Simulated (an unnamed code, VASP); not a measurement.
# ZrO2: VASP beside the unnamed code, part 2 of 2

Wanted: the spread between two codes on one cell, functional and k mesh. The cell is taken from a series of runs on this material, whose earlier steps may have relaxed, scaled, displaced or heated it; both programs get it as it stands.

VASP 6.6.1 and the unnamed code.

So far: Set-up; VASP: relaxation of cell and atoms, PBEsol, pair 1.

## (3) the unnamed code: relaxation of cell and atoms, PBEsol, pair 1

Level of this step: the unnamed code beside VASP: Kohn-Sham DFT, plane waves, PBEsol (unnamed code).

The unnamed code runs on its PAW soft_1 files.

The same cell, functional and mesh now go to the unnamed code.

input.yaml reads:

```yaml
crystal:
  lattice:
    - [3.5844278477, 0.0, 0.0]
    - [0.0, 3.5844278477, 0.0]
    - [0.0, 0.0, 5.1787548751]
  atoms:
    - { symbol: Zr, position: [0.0, 0.0, 0.0] }
    - { symbol: Zr, position: [0.5, 0.5, 0.5] }
    - { symbol: O, position: [0.0, 0.5, 0.201231547] }
    - { symbol: O, position: [0.0, 0.5, 0.701231547] }
    - { symbol: O, position: [0.5, 0.0, 0.298768453] }
    - { symbol: O, position: [0.5, 0.0, 0.798768453] }
kpoints:
  mp_grid: { grid: [6, 6, 4] }
hamiltonian:
  xc: pbesol
  pseudopotentials: { kind: paw, paw: { folder: soft_1 }, xc_functional: pbe }
scf:
  occupations: { method: fixed }
output:
  forces: true
  stress: true
  eigenvalues: true
  write_density: true
  write_potential: true
  elf: true
  volumetric_format: npy
basis:
  ecutwfc: 600.0
relax:
  adjacent_minimum: "off"
  f_tol: 0.001
  max_steps: 60
  cell: { stress_tol: 0.01 }
```

Started as:

```sh
dft run input.yaml --threads 8 --pin off --max-ram 16384MiB --backend cpu --events-out ev --progress --plain --runs-dir out
```

Numbers of over 12 decimals in the logs are rounded to 6 here.

The log of the run:

```text
Engine: dft, aarch64-unknown-linux-gnu
Pseudopotentials: kind: paw
Pseudopotential: Zr, paw, valence charge 12, recommended cutoff 420 eV (normal), soft_1/Zr.paw
Pseudopotential: O, paw, valence charge 6, recommended cutoff 420 eV (normal), soft_1/O.paw
Functional definition: PBEsol
  exchange = pbesol_x
  correlation = pbesol_c
Crystal: 6 atoms, lattice volume = 66.537 Å³
Basis set: ecut = 600 eV, 2213 PW (Γ), exchange–correlation on 60×60×90 points (8 copies of the dense FFT grid, shifted against one another)
Bands: 30, of which v1, the nominal top of the filled ones, is band 24 counted from 1 (23 counted from 0)
Symmetry: 16 space group operations
Space group: P42/nmc (ITA 137), of the structure as read, at distance tolerance 4.1e-5 Å
k-points: 30 of 144
Non-local potential: Zr, projectors of the file, l = 0: 3, l = 1: 2, l = 2: 2, l = 3: 1
Non-local potential: O, projectors of the file, l = 0: 2, l = 1: 2, l = 2: 1
PAW form: soft (Blöchl's): semilocal exchange-correlation on the pseudo side does not see the compensation charge
PAW frozen core: Zr, regenerated for the run's functional, and the local potential with it (the file was generated under x = pbe(κ = 0.804, μ = 0.219515), c = pbe(β = 0.066725))
PAW frozen core: O, regenerated for the run's functional, and the local potential with it (the file was generated under x = pbe(κ = 0.804, μ = 0.219515), c = pbe(β = 0.066725))
PAW one-centre angular grid: Zr, 590 points (default); XC on 64 Gauss nodes
PAW one-centre angular grid: O, 110 points (default); XC on 64 Gauss nodes
Initial density: superposition of atomic densities (chi_scale 0.1, normalization cell, long waves kept (reshape's long-wave potential 0.00 eV rms))
Initial wavefunctions: pseudopotential atomic-orbital guess
Functional: x = pbesol(κ = 0.804, μ = 0.123457), c = pbesol(β = 0.046)
SCF iter   1: F=—  HF=-10511.609330 eV  |F-HF|=—  |Δ(HF+E_count)|=         —  Δρ=5.38e-2  dr2=1.61e0  ethr=3.10e-3  ⟨swp⟩=4.2  Hψ=3377  notcnv=0  defer=67
preconditioner: auto → Resta (q_TF=auto, 2.584 Å⁻¹)  ε∞=4.2  [insulator: Δε(μ)=4.058 eV  Ē_g=16.872 eV  n_scr=20 (ndim 8)  ℏωp=30.2 eV  f_vac=0.000  ε∞_Penn≈4.2]
SCF iter   2: F=—  HF=-10511.504403 eV  |F-HF|=—  |Δ(HF+E_count)|=   1.05e-1  Δρ=3.19e-2  dr2=4.86e-1  ethr=3.10e-3  ⟨swp⟩=1.8  Hψ=1188  notcnv=0  defer=113
SCF iter   3: F=—  HF=-10511.491265 eV  |F-HF|=—  |Δ(HF+E_count)|=   1.31e-2  Δρ=1.48e-2  dr2=1.57e-1  ethr=1.01e-3  ⟨swp⟩=2.1  Hψ=1322  notcnv=0  defer=90
SCF iter   4: F=—  HF=-10511.462247 eV  |F-HF|=—  |Δ(HF+E_count)|=   2.90e-2  Δρ=3.05e-3  dr2=5.58e-3  ethr=3.26e-4  ⟨swp⟩=2.0  Hψ=1379  notcnv=0  defer=119
SCF iter   5: F=—  HF=-10511.465400 eV  |F-HF|=—  |Δ(HF+E_count)|=   3.15e-3  Δρ=6.37e-4  dr2=2.43e-4  ethr=1.16e-5  ⟨swp⟩=2.0  Hψ=1253  notcnv=0  defer=120
SCF iter   6: F=—  HF=-10511.465562 eV  |F-HF|=—  |Δ(HF+E_count)|=   1.62e-4  Δρ=1.53e-4  dr2=1.26e-5  ethr=5.07e-7  ⟨swp⟩=2.0  Hψ=1348  notcnv=0  defer=65
SCF iter   7: F=—  HF=-10511.465604 eV  |F-HF|=—  |Δ(HF+E_count)|=   4.26e-5  Δρ=1.61e-5  dr2=1.08e-7  ethr=2.62e-8  ⟨swp⟩=2.1  Hψ=1364  notcnv=0  defer=60
SCF iter   8: F=-10511.465604 eV  HF=-10511.465604 eV  |F-HF|=4.44e-10  |Δ(HF+E_count)|=   2.20e-7  Δρ=2.04e-6  dr2=1.60e-9  ethr=2.08e-10  ⟨swp⟩=14.4  Hψ=6565  notcnv=0
SCF 1 converged in 8 iterations: F = -10511.465604 eV  dr2 = 1.60e-9
  greatest PAW one-centre occupation: 0.996 electrons in one spin orbital (limit 2), on the Zr atom at site 1 (counted from 0), in its partial waves of l = 0
relax step   1: F+E_penalty+E_count = -10511.46560445 eV  Δ(F+E_penalty+E_count) = +0.000e0 eV  max|allowed force component| = 1.221e-3 eV/Å  Δτ_max = 0.0000 Å  P = -0.017 GPa  Ω = 66.537 Å³  (8 SCF iters, dr2 threshold 1.00e-7 eV, accepted)
[...]
relax step   2: F+E_penalty+E_count = -10511.46560484 eV  Δ(F+E_penalty+E_count) = -3.988e-7 eV  max|allowed force component| = 6.109e-5 eV/Å  Δτ_max = 0.0001 Å  P = +0.002 GPa  Ω = 66.532 Å³  energy of the carried Pulay correction = +4.520e-7 eV  (4 SCF iters, dr2 threshold 2.65e-9 eV, rejected (line search))
[...]
relax step   3: F+E_penalty+E_count = -10511.46560544 eV  Δ(F+E_penalty+E_count) = -9.924e-7 eV  max|allowed force component| = 4.145e-4 eV/Å  Δτ_max = 0.0001 Å  P = -0.000 GPa  Ω = 66.533 Å³  energy of the carried Pulay correction = +3.629e-7 eV  (6 SCF iters, accepted)
[...]
relax step   4: F+E_penalty+E_count = -10511.46560548 eV  Δ(F+E_penalty+E_count) = -4.005e-8 eV  max|allowed force component| = 3.017e-4 eV/Å  Δτ_max = 0.0000 Å  P = +0.001 GPa  Ω = 66.533 Å³  energy of the carried Pulay correction = +3.618e-7 eV  (5 SCF iters, accepted)
[...]
relax step   5: F+E_penalty+E_count = -10511.46560508 eV  Δ(F+E_penalty+E_count) = +4.026e-7 eV  max|allowed force component| = 3.021e-4 eV/Å  Δτ_max = 0.0000 Å  P = +0.001 GPa  Ω = 66.533 Å³  stress off target by 2.25e-3 GPa  SCF on the basis re-selected at this cell (its energy is not comparable with the rows above)  (4 SCF iters)
basis re-selected at this cell: Δ(F+E_penalty+E_count) = +4.026e-7 eV, ΔP = -0.000 GPa vs the last step (what re-selecting the basis moved, of the pressure what is left beyond the Pulay correction that the steps carried, after the strain that the cell walked since its last selection, with what the two solves' SCF thresholds leave and, on support functions, any second-order correction that the steps lacked; it is no m [...]
SCF converged after 4 iterations
Free energy (F): -10511.465605 eV
Harris-Foulkes:  -10511.465605 eV  (|F-HF|=7.28e-12)
Internal energy: -10511.465605 eV  (E = F + TS)
E sigma→0 (E₀):  -10511.465605 eV
Fermi energy:    11.191927 eV
--- Per-component energies (eV) ---
  E_band       = -139.065033
  E_kinetic    = 1309.744337
  E_local      = -2260.285572  (includes V_loc(G=0)·N_el)
  E_nonlocal   = 357.929136
  E_hartree    = 774.488394
  E_xc         = -594.124438
  E_vxc        = -732.969358  (∫ρ·V_xc dr)
  E_paw        = -6446.259102  (= ΣΔE_a)
  E_vpaw       = -362.461104  (= ΣTr[D̂ρ^β])
  E_aug_tail   = 0.000756  (compensation charges beyond the density's cutoff)
  E_ewald      = -3653.431711
  E_core_change = 0.472594  (= ΣΔE_core)
  E_smearing   = -0.000000  (= −TS)
  E_closure    = 0.000000  (closes the sum)
  Σ components = -10511.465605   (vs F -10511.465605, Δ=0.00e0)
--- Forces (eV/Å), atoms counted from 1 ---
  atom   1  Zr    -0.00000000    -0.00000000     0.00000000
  atom   2  Zr     0.00000000     0.00000000    -0.00000000
  atom   3  O      0.00000000     0.00000000    -0.00030210
  atom   4  O     -0.00000000     0.00000000    -0.00030210
  atom   5  O     -0.00000000    -0.00000000     0.00030210
  atom   6  O      0.00000000    -0.00000000     0.00030210
  max |Σ_I F_I| component: 1.39e-17 eV/Å
--- Stress (GPa, compression-positive) ---
        0.000238       0.000000       0.000000
        0.000000       0.000238      -0.000000
        0.000000      -0.000000       0.002250
  P = ⅓ Tr σ = 0.0009 GPa (0.009 kbar)
--- Band table (eV; the first three rows and the last of 30) ---
  k-point 0: bands = [... 20 lower, 10.5788, 11.0806, 11.0927, 11.0927, 15.2162, 15.7208, 16.4108, 16.4941, ... 2 higher]
  k-point 1: bands = [... 20 lower, 10.3908, 10.3908, 11.1373, 11.1373, 15.3759, 15.9654, 16.2728, 16.4663, ... 2 higher]
  k-point 2: bands = [... 20 lower, 10.7126, 10.7126, 11.1816, 11.1816, 15.7944, 15.7944, 16.3952, 16.3952, ... 2 higher]
  k-point 29: bands = [... 20 lower, 9.7912, 9.7912, 11.1674, 11.1674, 16.4061, 16.4061, 16.8277, 16.8277, ... 2 higher]
--- Relaxed structure (4 steps of the walk, 3 accepted, 1 SCFs on fresh bases) ---
  F+E_penalty+E_count = -10511.46560508 eV   max|allowed force component| = 3.021e-4 eV/Å   (the final SCF, on the basis selected at the relaxed cell)
  cell:  # Å, volume = 66.5332 Å³
    - [3.584438, 0, 0]
    - [0, 3.584438, 0]
    - [0, 0, 5.178411]
  atoms:
    - { symbol: Zr, position: [0, 0, 0] }
    - { symbol: Zr, position: [0.500000, 0.500000, 0.500000] }
    - { symbol: O, position: [0, 0.500000, 0.201215] }
    - { symbol: O, position: [0, 0.500000, 0.701215] }
    - { symbol: O, position: [0.500000, 0, 0.298785] }
    - { symbol: O, position: [0.500000, 0.0, 0.798785] }
```

Wall time 5.5 s (8 threads of Arm Neoverse V1, shared host); peak memory 0.54 GiB.

Reading the cycles: dr2 is the Hartree energy of the density residual (eV), the measure of convergence; HF is the Harris–Foulkes estimate of the energy, which meets the free energy F at convergence.

## (4) Differences

Known differences besides the potentials themselves: fixed occupations in the unnamed code, narrow Gaussian smearing in VASP; the unnamed code makes its cores anew for this functional, VASP keeps those of its PBE data sets; the unnamed code adds a Pulay correction to the stress that steers its cell, VASP none. Total energies have different zeros and are not compared.

The two programs side by side:

| quantity | unnamed code | VASP | difference |
| --- | --- | --- | --- |
| volume (Å³) | 66.53 | 66.52 | +0.02 % |
| edge a after relaxation, in the typed setting (Å) | 3.584 | 3.586 | -0.04 % |
| edge c after relaxation, in the typed setting (Å) | 5.178 | 5.173 | +0.10 % |

## (5) the unnamed code: relaxation of cell and atoms, PBEsol, pair 2

The relaxed volume is the usual yardstick between codes: in a stiff, nearly cubic crystal its relative difference is about their pressure difference at one cell divided by the bulk modulus.

The cell is taken from a series of runs on this material, whose earlier steps may have relaxed, scaled, displaced or heated it; both programs get it as it stands.

input.yaml, the sections that differ from step 3:

```yaml
crystal:
  lattice:
    - [3.5961, 0.0, 0.0]
    - [0.0, 3.5961, 0.0]
    - [0.0, 0.0, 5.177]
  atoms:
    - { symbol: Zr, position: [0.0, 0.0, 0.0] }
    - { symbol: Zr, position: [0.5, 0.5, 0.5] }
    - { symbol: O, position: [0.0, 0.5, 0.203] }
    - { symbol: O, position: [0.0, 0.5, 0.703] }
    - { symbol: O, position: [0.5, 0.0, 0.297] }
    - { symbol: O, position: [0.5, 0.0, 0.797] }
scf:
  occupations: { method: gaussian, width: 0.02 }
relax:
  adjacent_minimum: "off"
  f_tol: 0.005
  max_steps: 80
  cell: { stress_tol: 0.05 }
# kpoints, hamiltonian, output, basis: as in step 3
```

The log of the run:

```text
[...]
Crystal: 6 atoms, lattice volume = 66.949 Å³
Basis set: ecut = 600 eV, 2213 PW (Γ), exchange–correlation on 60×60×90 points (8 copies of the dense FFT grid, shifted against one another)
Bands: 30, of which v1, the nominal top of the filled ones, is band 24 counted from 1 (23 counted from 0)
Symmetry: 16 space group operations
[...]
k-points: 30 of 144
[...]
cell:  # Å, volume = 66.5373 Å³
    - [3.584428, 0, 0.0]
    - [0, 3.584428, 0.0]
    - [0.0, 0.0, 5.178755]
  atoms:
    - { symbol: Zr, position: [0, 0, 0] }
    - { symbol: Zr, position: [0.5, 0.5, 0.5] }
    - { symbol: O, position: [0, 0.5, 0.201232] }
    - { symbol: O, position: [0, 0.5, 0.701232] }
    - { symbol: O, position: [0.5, 0, 0.298768] }
    - { symbol: O, position: [0.5, 0, 0.798768] }
[key lines of the parts left out:]
SCF converged after 4 iterations
Free energy (F): -10511.465604 eV
Fermi energy:    13.202966 eV
P = ⅓ Tr σ = -0.0170 GPa (-0.170 kbar)
```

Wall time 7 s (8 threads of Arm Neoverse V1, shared host); peak memory 0.55 GiB.

## (6) VASP: relaxation of cell and atoms, PBEsol, pair 2

The same cell, functional, mesh and smearing now go to VASP, with its own data sets.

INCAR reads:

```
SYSTEM = ZrO2
PREC = Accurate
ENCUT = 600
EDIFF = 1E-07
NELM = 120
ISMEAR = 0
SIGMA = 0.02
LREAL = .FALSE.
ALGO = Normal
GGA = PS
NBANDS = 30
LASPH = .TRUE.
LORBIT = 11
LWAVE = .FALSE.
LCHARG = .FALSE.
ISIF = 3
IBRION = 2
NSW = 80
EDIFFG = -0.005
GGA_COMPAT = .FALSE.
NELMIN = 4
EFERMI = MIDGAP
KPAR = 2
```

POSCAR reads:

```
ZrO2
1.0
    3.5961000000      0.0000000000      0.0000000000
    0.0000000000      3.5961000000      0.0000000000
    0.0000000000      0.0000000000      5.1770000000
Zr O
2 4
Direct
    0.0000000000      0.0000000000      0.0000000000
    0.5000000000      0.5000000000      0.5000000000
    0.0000000000      0.5000000000      0.2030000000
    0.0000000000      0.5000000000      0.7030000000
    0.5000000000      0.0000000000      0.2970000000
    0.5000000000      0.0000000000      0.7970000000
```

KPOINTS reads:

```
Automatic mesh
0
Gamma
6 6 4
0 0 0
```

Potentials, in the order of the species: Zr_sv and O (PBE family, release 64).

Started as:

```sh
mpirun -np 2 vasp_std
```

The log of the run:

```text
[banner, memory and clock lines left out]
running    2 mpi-ranks, on    1 nodes
[...]
[... a notice as in an earlier step ...]

 LDA part: xc-table for (Slater+PW92), standard interpolation
 POSCAR, INCAR and KPOINTS ok, starting setup
[...]
entering main loop
       N       E                     dE             d eps       ncg     rms          rms(c)
DAV:   1     0.477967872602E+03    0.47797E+03   -0.30030E+04  1800   0.183E+03
DAV:   2    -0.373142563317E+02   -0.51528E+03   -0.49503E+03  2326   0.458E+02
DAV:   3    -0.695593485858E+02   -0.32245E+02   -0.32056E+02  2638   0.111E+02
DAV:   4    -0.712337797765E+02   -0.16744E+01   -0.16725E+01  2656   0.201E+01
[...]
DAV:  13    -0.599812852778E+02   -0.35717E-05   -0.40426E-05  2510   0.405E-02    0.125E-02
DAV:  14    -0.599812854869E+02   -0.20908E-06   -0.84987E-07  2068   0.552E-03    0.391E-03
DAV:  15    -0.599812854198E+02    0.67094E-07   -0.16124E-07  1596   0.293E-03
   1 F= -.59981285E+02 E0= -.59981285E+02  d E =-.599813E+02
[... from here on, the cycles between the ionic steps are left out ...]
   2 F= -.59978052E+02 E0= -.59978052E+02  d E =0.323310E-02
   3 F= -.59983939E+02 E0= -.59983939E+02  d E =-.265402E-02
   4 F= -.59983975E+02 E0= -.59983975E+02  d E =-.352529E-04
 trial-energy change:   -0.000035  1 .order   -0.000035   -0.000071    0.000001
 step:   0.8700(harm=  0.8700)  dis= 0.00002  next Energy=   -59.983975 (dE=-0.352E-04)
 reached required accuracy - stopping structural energy minimisation
```

OUTCAR, selected parts (step 6):

```text
  Total        0.0007499      0.0007499     -0.0012714      0.0000000      0.0000000     -0.0000000
  in kB        0.0180669      0.0180669     -0.0306332      0.0000000      0.0000000     -0.0000000
  external PRESSURE =       0.0018335 kB  Pullay stress =       0.0000000 kB

 POSITION                                       TOTAL-FORCE (eV/Angst)
 -----------------------------------------------------------------------------------
      3.58566      3.58566      0.00000         0.000000      0.000000      0.000000
      1.79283      1.79283      2.58612        -0.000000     -0.000000      0.000000
      0.00000      1.79283      1.04930        -0.000000      0.000000     -0.003609
      0.00000      1.79283      3.63542        -0.000000      0.000000     -0.003609
      1.79283      3.58566      1.53681         0.000000      0.000000      0.003609
      1.79283      3.58566      4.12293         0.000000      0.000000      0.003609
 -----------------------------------------------------------------------------------
    total drift:                                0.000000      0.000000      0.000000

  FREE ENERGIE OF THE ION-ELECTRON SYSTEM (eV)
  ---------------------------------------------------
  free  energy   TOTEN  =       -59.9839746974 eV

  energy  without entropy=      -59.9839746974  energy(sigma->0) =      -59.98397470

[... 2 parts as in an earlier step ...]

[... 2 further parts left out ...]
[key lines of the parts left out:]
E-fermi :   8.3717
```

## (7) Comparison

Both answers:

| quantity | unnamed code | VASP | difference |
| --- | --- | --- | --- |
| volume (Å³) | 66.54 | 66.50 | +0.06 % |
| edge a after relaxation, in the typed setting (Å) | 3.584 | 3.586 | -0.04 % |
| edge c after relaxation, in the typed setting (Å) | 5.179 | 5.172 | +0.13 % |

## (8) Results

```json
{"difference in edge c after relaxation, in the typed setting (relaxation of cell and atoms, PBEsol, pair 1)": "0.10 %", "difference in edge c after relaxation, in the typed setting (relaxation of cell and atoms, PBEsol, pair 2)": "0.13 %"}
```

**Reading.** The difference in edge c after relaxation, in the typed setting is 0.13 % (relaxation of cell and atoms, PBEsol, pair 2), within the 1.2 % picked in this series as the mark of a large difference, as far as the stopping tolerances let one tell. Such differences can come from data sets, numerical settings and the points named under the comparisons, not from the functional's error against experiment.

[Lines on the potential files, build, host, timing and source positions are cut from VASP's logs without a mark.]

[Logs are printed without paths, hosts, clocks, repeated set-up lines and the standing remarks that a program may print on its own settings, such as how far it seeks lower states.]

[Hosts, paths, dates, database ids (printed as entryN), source tags and the programs' standing remarks are cut or masked in the printed files.]

[VASP runs that did not converge can be left out without a line of their own.]
